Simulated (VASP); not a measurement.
# Mg, band structure: which settings are enough?

Mg, Im-3m (no. 229), 1 atom in the cell. LDA; PAW potentials Mg (LDA set). VASP 6.6.1.

Wanted: band energies at the path's corners within 0.006 eV.

What the run is for: bands; Accuracy asked: tight; Route: KPOINTS_OPT.

Caution: the series after EDIFF ran at its loose choice, so their scatter is partly unfinished convergence.

Band energies at the path's corners: the two highest filled and two next bands alone, counted from the Fermi level of the mesh, whose own shifts they hold.

POSCAR:
```
Mg
1.0
   -1.7727644967      1.7727644967      1.7727644967
    1.7727644967     -1.7727644967      1.7727644967
    1.7727644967      1.7727644967     -1.7727644967
Mg
1
Direct
    0.0000000000      0.0000000000      0.0000000000
```

The series start from Plane-wave cutoff (eV): 230; Smearing width (eV): 0.07; k-point mesh: 12 × 12 × 12; Electronic threshold (eV): 1e-6; Precision mode (PREC): Accurate; Bands in all (NBANDS): 15. Each series keeps the choices made before it, and each single choice may use up half of a tolerance.

## Plane-wave cutoff (eV)

| Plane-wave cutoff (eV) | Band energies at the path's corners, largest deviation (eV) | Time (s) |
|---|---|---|
| 160 | 0.1399 | 5.8 |
| 200 | 0.0370 | 12 |
| 230 | 0.0198 | 7.9 |
| 260 | 0.0133 | 9.1 |
| 320 | 0.0003 | 12 |
| 400 | 0.0001 | 16 |
| 500 (reference) | 0.0000 | 26 |

Chosen: 320, the loosest value from which every tighter one stays within half of the tolerance.

## Smearing width (eV)

| Smearing width (eV) | Band energies at the path's corners, largest deviation (eV) | Time (s) |
|---|---|---|
| 0.3 | 0.0632 | 14 |
| 0.2 | 0.0479 | 14 |
| 0.15 | 0.0339 | 12 |
| 0.1 | 0.0166 | 12 |
| 0.07 | 0.0079 | 12 |
| 0.04 (reference) | 0.0000 | 12 |

Chosen: 0.04; the next looser run is off by more than half of the tolerance, so convergence isn't shown beyond this value.

These runs use the 12 × 12 × 12 mesh, and narrower widths need denser meshes.

## k-point mesh

| k-point mesh | Band energies at the path's corners, largest deviation (eV) | Time (s) |
|---|---|---|
| 5 × 5 × 5 | 0.2543 | 7.5 |
| 6 × 6 × 6 | 0.2653 | 8.9 |
| 8 × 8 × 8 | 0.1426 | 7.7 |
| 9 × 9 × 9 | 0.0766 | 18 |
| 12 × 12 × 12 | 0.0715 | 12 |
| 14 × 14 × 14 | 0.0386 | 15 |
| 17 × 17 × 17 | 0.0168 | 20 |
| 21 × 21 × 21 | 0.0053 | 32 |
| 24 × 24 × 24 (reference) | 0.0000 | 42 |

Chosen: 24 × 24 × 24; the next looser run is off by more than half of the tolerance, so convergence isn't shown beyond this value.

## Electronic threshold (eV)

| Electronic threshold (eV) | Band energies at the path's corners, largest deviation (eV) | Time (s) |
|---|---|---|
| 0.001 | 0.0002 | 34 |
| 0.0001 | 0.0002 | 47 |
| 1e-5 | 0.0002 | 44 |
| 1e-6 | 0.0001 | 42 |
| 1e-7 (reference) | 0.0000 | 42 |

Chosen: 0.001.

## Precision mode (PREC)

| Precision mode (PREC) | Band energies at the path's corners, largest deviation (eV) | Time (s) |
|---|---|---|
| SingleN | 0.0001 | 18 |
| Normal | 0.0000 | 18 |
| Accurate (reference) | 0.0000 | 34 |

Chosen: SingleN.

## Bands in all (NBANDS)

| Bands in all (NBANDS) | Band energies at the path's corners, largest deviation (eV) | Time (s) |
|---|---|---|
| 6 | 0.0001 | 7.1 |
| 7 | 0.0001 | 8.6 |
| 8 | 0.0001 | 9.4 |
| 10 | 0.0001 | 12 |
| 15 | 0.0000 | 18 |
| 25 (reference) | 0.0000 | 37 |

Chosen: 6.

## All choices together

| Input | Band energies at the path's corners, largest deviation (eV) | Time (s) |
|---|---|---|
| the program's defaults (naive) | 0.1956 | 2.0 |
| chosen settings | 0.0003 | 7.1 |
| reference settings throughout | 0.0000 | 162 |

The chosen settings stay within the tolerance of the reference run, but the reference itself isn't shown to be converged in: Smearing width (eV), k-point mesh.

## The input

INCAR:
```
GGA = CA ; ISMEAR = 0
SIGMA = 0.04 ; LWAVE = F
LCHARG = F ; NBANDS = 6
PREC = SingleN ; LASPH = T
LREAL = F ; ALGO = Normal
EDIFF = 0.001 ; NELM = 120
GGA_COMPAT = F ; ENCUT = 320
```

KPOINTS:
```
Automatic mesh
0
Gamma
  24 24 24
  0 0 0
```

KPOINTS_OPT:
```
path GHNGPH,PN
12
line-mode
reciprocal
 0.0000000000  0.0000000000  0.0000000000  G
 0.5000000000 -0.5000000000  0.5000000000  H

 0.5000000000 -0.5000000000  0.5000000000  H
 0.0000000000  0.0000000000  0.5000000000  N

 0.0000000000  0.0000000000  0.5000000000  N
 0.0000000000  0.0000000000  0.0000000000  G

 0.0000000000  0.0000000000  0.0000000000  G
 0.2500000000  0.2500000000  0.2500000000  P

 0.2500000000  0.2500000000  0.2500000000  P
 0.5000000000 -0.5000000000  0.5000000000  H

 0.2500000000  0.2500000000  0.2500000000  P
 0.0000000000  0.0000000000  0.5000000000  N
```

Commands:
```
cat potpaw_LDA.64/Mg/POTCAR > POTCAR
mpirun -np 1 vasp_std > vasp.out
```

The chosen input took VASP 6.6.1 7.1 s on 1 core (AMD EPYC 7R43 (Zen 3)), a shared host.

## An input that fails: fixed density asked without a density file (and a path of k points in place of the mesh)

VASP's message: ERROR: charge density could not be read from file CHGCAR for ICHARG>10.

Changes against the starting input:
```
- NELM = 120
+ NELM = 75
+ ICHARG = 11
```
